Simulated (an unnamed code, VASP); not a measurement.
# CoO: VASP beside the unnamed code, part 2 of 2

Wanted: the spread between two codes on one cell, functional and k mesh. The cell is taken from a series of runs on this material, whose earlier steps may have relaxed, scaled, displaced or heated it; both programs get it as it stands.

VASP 6.6.1 and the unnamed code.

So far. Step 2 (unnamed code: single point, LDA, DFT+U, pair 1): The run ends at a pressure of 16.98 GPa.

### 3. VASP: single point, LDA, DFT+U, pair 1

Level of this step: LDA, DFT+U (Co d 1.75 eV), spin-polarised from a ferromagnetic start; plane waves and PAW (Co, O) (VASP).

The same cell, functional (in two slightly different forms), mesh and smearing now go to VASP, with its own data sets.

Lines of VASP's logs that name or quote its potential files are left out.

Input file INCAR:

```
SYSTEM = CoO
PREC = Accurate
ENCUT = 600
EDIFF = 1E-06
NELM = 200
ISMEAR = -1
SIGMA = 0.05
LREAL = .FALSE.
ALGO = Normal
GGA = PW92
NBANDS = 15
ISPIN = 2
MAGMOM = 0.93 -0.01
LDAU = .TRUE.
LDAUTYPE = 2
LDAUL = 2 -1
LDAUU = 1.75 0
LDAUJ = 0 0
LDAUPRINT = 1
LASPH = .TRUE.
LMAXMIX = 4
LORBIT = 11
LWAVE = .FALSE.
LCHARG = .FALSE.
ISIF = 2
GGA_COMPAT = .FALSE.
```

Input file POSCAR:

```
CoO
1.0
    0.0000000000      1.9787093200      1.9787093200
    1.9787093200      0.0000000000      1.9787093200
    1.9787093200      1.9787093200      0.0000000000
Co O
1 1
Direct
    0.0000000000      0.0000000000      0.0000000000
    0.5000000000      0.5000000000      0.5000000000
```

Input file KPOINTS:

```
Automatic mesh
0
Gamma
13 13 13
0 0 0
```

The projector-augmented-wave data sets are Co and O (LDA family, release 64).

Started as:

```sh
mpirun -np 1 vasp_std
```

Numbers of over 12 decimals in the logs are rounded to 6 here.

What it wrote:

```text
[banner, memory and clock lines left out]
running    1 mpi-ranks, on    1 nodes
 distrk:  each k-point on    1 cores,    1 groups
 distr:  one band on    1 cores,    1 groups

 POSCAR found type information on POSCAR CoO
 POSCAR found :  2 types and       2 ions
|                                                                             |
|               ----> ADVICE to this user running VASP <----                  |
|                                                                             |
|     You enforced a specific xc type in the INCAR file but a different       |
|     [... a line on the potential file left out ...]
|     I HOPE YOU KNOW WHAT YOU ARE DOING!                                     |
|                                                                             |

 LDA part: xc-table for (Slater(with rela. corr.)+PW92), standard interpolation
 POSCAR, INCAR and KPOINTS ok, starting setup
 FFT: planning ... GRIDC
 FFT: planning ... GRID_SOFT
 FFT: planning ... GRID
 WAVECAR not read
 entering main loop
       N       E                     dE             d eps       ncg     rms          rms(c)
DAV:   1     0.779547835518E+02    0.77955E+02   -0.76000E+03  5264   0.137E+03
DAV:   2    -0.110369008949E+02   -0.88992E+02   -0.78344E+02  5600   0.267E+02
DAV:   3    -0.150602088928E+02   -0.40233E+01   -0.39004E+01  5817   0.611E+01
DAV:   4    -0.151046894405E+02   -0.44481E-01   -0.44453E-01  6324   0.608E+00
DAV:   5    -0.151059618584E+02   -0.12724E-02   -0.12724E-02  6264   0.103E+00    0.183E+01
DAV:   6    -0.143718919749E+02    0.73407E+00   -0.92341E+00  5494   0.603E+01    0.140E+01
DAV:   7    -0.136919588328E+02    0.67993E+00   -0.34621E+00  5377   0.419E+01    0.793E+00
DAV:   8    -0.137129964679E+02   -0.21038E-01   -0.20001E-01  6241   0.839E+00    0.278E+00
DAV:   9    -0.137305347037E+02   -0.17538E-01   -0.20844E-02  5934   0.158E+00    0.116E+00
DAV:  10    -0.137340845667E+02   -0.35499E-02   -0.46904E-03  6819   0.149E+00    0.636E-01
DAV:  11    -0.137376847018E+02   -0.36001E-02   -0.42521E-03  6115   0.121E+00    0.313E-01
DAV:  12    -0.137380347307E+02   -0.35003E-03   -0.95456E-04  5845   0.611E-01    0.254E-01
DAV:  13    -0.137387424138E+02   -0.70768E-03   -0.44693E-04  6379   0.318E-01    0.860E-02
DAV:  14    -0.137387972081E+02   -0.54794E-04   -0.30358E-05  6896   0.107E-01    0.232E-02
DAV:  15    -0.137387991600E+02   -0.19520E-05   -0.51462E-06  6006   0.395E-02    0.739E-03
DAV:  16    -0.137387991271E+02    0.32950E-07   -0.11089E-06  3553   0.198E-02
   1 F= -.13738799E+02 E0= -.13734753E+02  d E =-.809153E-02  mag=     0.9914
```

Hardware: 1 MPI rank of AMD EPYC 7R43 (Zen 3), shared host.

From OUTCAR (step 3):

```text
ion  position               nearest neighbor table
   1  0.000  0.000  0.000-   2 1.98   2 1.98   2 1.98   2 1.98   2 1.98   2 1.98
   2  0.500  0.500  0.500-   1 1.98   1 1.98   1 1.98   1 1.98   1 1.98   1 1.98

  LATTYP: Found a face centered cubic cell.
 ALAT       =     3.9574186400

 Subroutine GETGRP returns: Found 48 space group operations
 (whereof 48 operations were pure point group operations)

The static configuration has the point symmetry O_h .

 Found     84 irreducible k-points:

   k-points           NKPTS =     84   k-points in BZ     NKDIM =     84   number of bands    NBANDS=     15

   dimension x,y,z NGX =    24 NGY =   24 NGZ =   24
   dimension x,y,z NGXF=    48 NGYF=   48 NGZF=   48

   ENCUT  =  600.0 eV  44.10 Ry    6.64 a.u.   5.59  5.59  5.59*2*pi/ulx,y,z

   NELECT =      15.0000    total number of electrons

 k-points in reciprocal lattice and weights: Automatic mesh
   0.00000000  0.00000000  0.00000000       0.000
   0.07692308  0.00000000  0.00000000       0.004
   0.15384615  0.00000000  0.00000000       0.004
   0.23076923  0.00000000  0.00000000       0.004
   0.30769231  0.00000000  0.00000000       0.004
   0.38461538  0.00000000  0.00000000       0.004
   0.46153846  0.00000000  0.00000000       0.004
   0.07692308  0.07692308  0.00000000       0.003
   0.15384615  0.07692308  0.00000000       0.011
[...]
-0.30769231  0.46153846  0.15384615       0.011
  -0.30769231  0.46153846  0.23076923       0.011

atom =   1  type =  1  l = 2

 onsite density matrix

spin component  1

  0.9543  0.0000  0.0000  0.0000  0.0000
  0.0000  0.9543 -0.0000  0.0000 -0.0000
  0.0000 -0.0000  0.7037  0.0000 -0.0000
  0.0000  0.0000  0.0000  0.9543  0.0000
  0.0000 -0.0000 -0.0000  0.0000  0.7037

spin component  2

  0.9527  0.0000 -0.0000  0.0000  0.0000
  0.0000  0.9527 -0.0000  0.0000 -0.0000
 -0.0000 -0.0000  0.2177  0.0000 -0.0000
  0.0000  0.0000  0.0000  0.9527  0.0000
  0.0000 -0.0000 -0.0000  0.0000  0.2177

 occupancies and eigenvectors

  o =  0.2177  v =  0.0000  0.0000  0.0000  0.0000  0.0000  0.0000 -0.0000  1.0000 -0.0000 -0.0055      0.0000  0.0000  0.0000  0.0000  0.0000  0.0000  0.0000  0.0000  0.0000  0.0000
  o =  0.2177  v =  0.0000  0.0000  0.0000  0.0000  0.0000  0.0000 -0.0000  0.0055  0.0000  1.0000      0.0000  0.0000  0.0000  0.0000  0.0000  0.0000  0.0000  0.0000  0.0000  0.0000
  o =  0.7037  v =  0.0000 -0.0000 -0.9984 -0.0000  0.0564  0.0000  0.0000  0.0000  0.0000  0.0000      0.0000  0.0000  0.0000  0.0000  0.0000  0.0000  0.0000  0.0000  0.0000  0.0000
  o =  0.7037  v =  0.0000 -0.0000 -0.0564 -0.0000 -0.9984  0.0000  0.0000  0.0000  0.0000  0.0000      0.0000  0.0000  0.0000  0.0000  0.0000  0.0000  0.0000  0.0000  0.0000  0.0000
  o =  0.9527  v =  0.0000  0.0000  0.0000  0.0000  0.0000  0.0000 -0.6574 -0.0000 -0.7535 -0.0000      0.0000  0.0000  0.0000  0.0000  0.0000  0.0000  0.0000  0.0000  0.0000  0.0000
  o =  0.9527  v =  0.0000  0.0000  0.0000  0.0000  0.0000  1.0000  0.0000  0.0000  0.0000  0.0000      0.0000  0.0000  0.0000  0.0000  0.0000  0.0000  0.0000  0.0000  0.0000  0.0000
  o =  0.9527  v =  0.0000  0.0000  0.0000  0.0000  0.0000  0.0000 -0.7535 -0.0000  0.6574 -0.0000      0.0000  0.0000  0.0000  0.0000  0.0000  0.0000  0.0000  0.0000  0.0000  0.0000
  o =  0.9543  v =  1.0000  0.0000  0.0000  0.0000  0.0000  0.0000  0.0000  0.0000  0.0000  0.0000      0.0000  0.0000  0.0000  0.0000  0.0000  0.0000  0.0000  0.0000  0.0000  0.0000
  o =  0.9543  v =  0.0000 -0.8254  0.0000 -0.5645  0.0000  0.0000  0.0000  0.0000  0.0000  0.0000      0.0000  0.0000  0.0000  0.0000  0.0000  0.0000  0.0000  0.0000  0.0000  0.0000
  o =  0.9543  v =  0.0000  0.5645 -0.0000 -0.8254  0.0000  0.0000  0.0000  0.0000  0.0000  0.0000      0.0000  0.0000  0.0000  0.0000  0.0000  0.0000  0.0000  0.0000  0.0000  0.0000

 average (electrostatic) potential at core
       1 -77.4012       2 -67.5829

 E-fermi :  10.5197

 spin component 1
 k-point     1 :       0.0000    0.0000    0.0000
  band No.  band energies     occupation
    ...
      5       7.8194      1.00000
      6       7.8194      1.00000
      7       7.8194      1.00000
      8       8.1956      1.00000
      9       8.1956      1.00000
     10      13.6006      0.00000
     11      28.4418      0.00000
     12      30.6023      0.00000
     13      30.6023      0.00000
     14      30.6023      0.00000
    ...

 k-point     2 :       0.0769    0.0000    0.0000
  band No.  band energies     occupation
    ...
      5       7.9155      1.00000
      6       7.9155      1.00000
      7       8.0832      1.00000
      8       8.6960      1.00000
      9       8.6960      1.00000
     10      13.9828      0.00000
     11      27.4006      0.00000
     12      30.5042      0.00000
     13      30.5042      0.00000
     14      31.4180      0.00000
    ...

 k-point     3 :       0.1538    0.0000    0.0000
  band No.  band energies     occupation
    ...
      5       8.1086      1.00000
      6       8.1086      1.00000
      7       8.4184      1.00000
      8       9.5919      1.00000
      9       9.5919      1.00000
     10      14.8947      0.00000
     11      25.7138      0.00000
     12      29.9991      0.00000
     13      29.9991      0.00000
     14      32.4367      0.00000
    ...

 k-point     4 :       0.2308    0.0000    0.0000
  band No.  band energies     occupation
    ...
      5       8.3801      1.00000
      6       8.3801      1.00000
      7       8.7390      1.00000
      8      10.4880      0.65322
      9      10.4880      0.65317
     10      15.9059      0.00000
     11      24.1367      0.00000
     12      28.9175      0.00000
     13      28.9175      0.00000
     14      33.1390      0.00000
    ...

 k-point     5 :       0.3077    0.0000    0.0000
  band No.  band energies     occupation
    ...
      3       4.1059      1.00000
      4       4.1059      1.00000
      5       8.6794      1.00000
      6       8.6794      1.00000
      7       9.0893      1.00000
      8      11.2669      0.00000
      9      11.2670      0.00000
     10      16.6156      0.00000
     11      23.0164      0.00000
     12      27.6674      0.00000
    ...

 k-point     6 :       0.3846    0.0000    0.0000
  band No.  band energies     occupation
    ...
      3       3.7058      1.00000
      4       3.7058      1.00000
      5       8.9380      1.00000
      6       8.9380      1.00000
      7       9.4384      1.00000
      8      11.8490      0.00000
      9      11.8490      0.00000
     10      16.7870      0.00000
     11      22.5602      0.00000
     12      26.6514      0.00000
    ...

  Total        1.3521844      1.3521844      1.3521844      0.0000000      0.0000000      0.0000000
  in kB      139.8203893    139.8203893    139.8203893      0.0000000      0.0000000      0.0000000
  external PRESSURE =     139.8203893 kB  Pullay stress =       0.0000000 kB

  energy-cutoff  :      600.00
  volume of cell :       15.49
      direct lattice vectors                 reciprocal lattice vectors
     0.000000000  1.978709320  1.978709320    -0.252689971  0.252689971  0.252689971
     1.978709320  0.000000000  1.978709320     0.252689971 -0.252689971  0.252689971
     1.978709320  1.978709320  0.000000000     0.252689971  0.252689971 -0.252689971

 POSITION                                       TOTAL-FORCE (eV/Angst)
 -----------------------------------------------------------------------------------
      0.00000      0.00000      0.00000        -0.000000     -0.000000     -0.000000
      1.97871      1.97871      1.97871         0.000000      0.000000      0.000000
 -----------------------------------------------------------------------------------
    total drift:                                0.000000     -0.000000     -0.000000

  FREE ENERGIE OF THE ION-ELECTRON SYSTEM (eV)
  ---------------------------------------------------
  free  energy   TOTEN  =       -13.7387991271 eV

  energy  without entropy=      -13.7307075931  energy(sigma->0) =      -13.73475336

 total charge
# of ion       s       p       d       tot
------------------------------------------
    1        0.358   0.513   7.527   8.398
    2        1.541   3.481   0.000   5.022
--------------------------------------------------
tot          1.899   3.994   7.527  13.420

 magnetization (x)
# of ion       s       p       d       tot
------------------------------------------
    1        0.012   0.009   0.976   0.998
    2        0.020  -0.033   0.000  -0.013
--------------------------------------------------
tot          0.033  -0.024   0.976   0.984

[... 6 further parts left out ...]
```

The cell holds one magnetic atom, so no antiferromagnetic order fits into it.

### 4. Side by side

Known differences besides the potentials themselves: VASP starts from the moments at which the unnamed code ended; U acts on the PAW sphere in VASP and on atomic orbitals in the unnamed code, so only states and trends compare; the data sets hold 23 valence electrons in the unnamed code (on its default PAW (the set named soft_2) files) and 15 in VASP; the cutoff is 420 eV in the unnamed code and 600 eV in VASP; VASP's log shows a relativistic correction to its local exchange, the unnamed code's none; site moments are counted in spheres of each program's own size. Total energies have different zeros and are not compared.

Compared:

```tsv
quantity	unnamed code	VASP	difference
pressure (GPa)	16.98	13.98	+3.00
total moment (μB)	0.99	0.99	0.00
moment on Co1 (μB)	0.93	1.00	-0.07
```

### 5. The unnamed code: single point, LDA, DFT+U, pair 2

With cell and atoms fixed, the geometry can't cause a difference; cores, projectors, grids and the points listed under the comparison can.

The cell is taken from a series of runs on this material, whose earlier steps may have relaxed, scaled, displaced or heated it; both programs get it as it stands.

Input file input.yaml:

```yaml
crystal:
  lattice:
    - [0.0, 1.97870932, 1.97870932]
    - [1.97870932, 0.0, 1.97870932]
    - [1.97870932, 1.97870932, 0.0]
  atoms:
    - { symbol: Co, position: [0.0, 0.0, 0.0], spin: 3.0 }
    - { symbol: O, position: [0.5, 0.5, 0.5] }
magnetization:
  spin_polarized: true
kpoints:
  mp_grid: { grid: [13, 13, 13] }
hamiltonian:
  xc: lda
  hubbard: { sites: [{ species: Co, l: d, u_eff: 1.75 }] }
scf:
  occupations: { method: fermi_dirac, width: 0.05 }
  max_iter: 120
  convergence: { dr2_threshold: 1.0e-08 }
basis:
  ecutwfc: 420.0
output:
  stress: true
```

Started as:

```sh
dft run input.yaml --threads 1 --pin off --max-ram 2560MiB --backend cpu --events-out ev --progress --plain --runs-dir out
```

What it wrote:

```text
[...]
Crystal: 2 atoms, lattice volume = 15.494 Å³
Basis set: ecut = 420 eV, 307 PW (Γ)
Bands: 17, of which v1, the nominal top of the filled ones, is band 12 counted from 1 (11 counted from 0)
Symmetry: 48 space group operations
[...]
k-points: 84 of 2197
[...]
Internal energy: -5615.473186 eV  (E = F + TS)
E sigma→0 (E₀):  -5615.476907 eV
Entropy (-TS):   -0.007442 eV (-3.721 meV/atom)
Fermi energy:    17.812608 eV
[...]
--- Stress (GPa, compression-positive) ---
       16.977880       0.000000      -0.000000
        0.000000      16.977880      -0.000000
        0.000000       0.000000      16.977880
  P = ⅓ Tr σ = 16.9779 GPa (169.779 kbar)
Occupation matrices written to <dir>
[key lines of the parts left out:]
SCF converged after 26 iterations
Magnetization: 0.9913 μB (11.9957 up, 11.0043 down)
Free energy (F): -5615.480628 eV
```

It took 4.8 min on 1 thread of Arm Neoverse V1, shared host; peak memory 0.94 GiB.

The run ends at a pressure of 16.98 GPa.

### 6. VASP: single point, LDA, DFT+U, pair 2

The same cell, functional (in two slightly different forms), mesh and smearing now go to VASP, with its own data sets.

INCAR is that of step 3.

POSCAR is that of step 3.

KPOINTS is that of step 3.

Started as:

```sh
mpirun -np 1 vasp_std
```

What it wrote:

```text
[banner, memory and clock lines left out]
running    1 mpi-ranks, on    1 nodes
[...]
[... a notice as in an earlier step ...]

 LDA part: xc-table for (Slater(with rela. corr.)+PW92), standard interpolation
 POSCAR, INCAR and KPOINTS ok, starting setup
[...]
entering main loop
       N       E                     dE             d eps       ncg     rms          rms(c)
[... 16 cycles as in an earlier step ...]
   1 F= -.13738799E+02 E0= -.13734753E+02  d E =-.809153E-02  mag=     0.9914
```

Parts of OUTCAR (step 6):

```text
[... 7 parts as in an earlier step ...]

[... 1 further part left out ...]
[key lines of the parts left out:]
E-fermi :  10.5197
```

The run ends at a pressure of 13.98 GPa.

### 7. Differences

What differs besides the data sets and the points named for the pairs above, as far as they apply: the data sets hold 23 valence electrons in the unnamed code (on its default PAW (the set named soft_2) files) and 15 in VASP. Total energies have different zeros and are not compared.

Compared:

```tsv
quantity	unnamed code	VASP	difference
pressure (GPa)	16.98	13.98	+3.00
total moment (μB)	0.99	0.99	0.00
moment on Co1 (μB)	0.93	1.00	-0.07
```

### 8. Summary of results

| Quantity | Value |
| --- | --- |
| difference in total moment (single point, LDA, DFT+U, pair 1) | -9.0e-5 μB |
| difference in pressure (single point, LDA, DFT+U, pair 1) | 3.0 GPa |
| difference in total moment (single point, LDA, DFT+U, pair 2) | -7.0e-5 μB |
| difference in pressure (single point, LDA, DFT+U, pair 2) | 3.0 GPa |

**Reading.** The difference in pressure is 3.0 GPa (single point, LDA, DFT+U, pair 2). The data sets hold unlike numbers of valence electrons (23 in the unnamed code and 15 in VASP), so part of the differences may come from the potentials. By the marks of this series, far apart in the single point, LDA, DFT+U, pair 1 pair: the difference in pressure, 3.0 GPa. What causes the difference of the single point, LDA, DFT+U, pair 1 pair stays open here. By the marks of this series, far apart in the single point, LDA, DFT+U, pair 2 pair: the difference in pressure, 3.0 GPa. What causes the difference of the single point, LDA, DFT+U, pair 2 pair stays open here. Pairs 1 and 2 hold one cell, so they aren't independent. 7 further pairs of this series are not shown here. How closely two codes agree says nothing of how well the functional describes the real material.

[Lines on the potential files, build, host, timing and source positions are cut from VASP's logs without a mark.]

[Logs are printed without paths, hosts, clocks, repeated set-up lines and the standing remarks that a program may print on its own settings, such as how far it seeks lower states.]

[Hosts, paths, dates, database ids (printed as entryN), source tags and the programs' standing remarks are cut or masked in the printed files.]

[VASP runs that did not converge can be left out without a line of their own.]
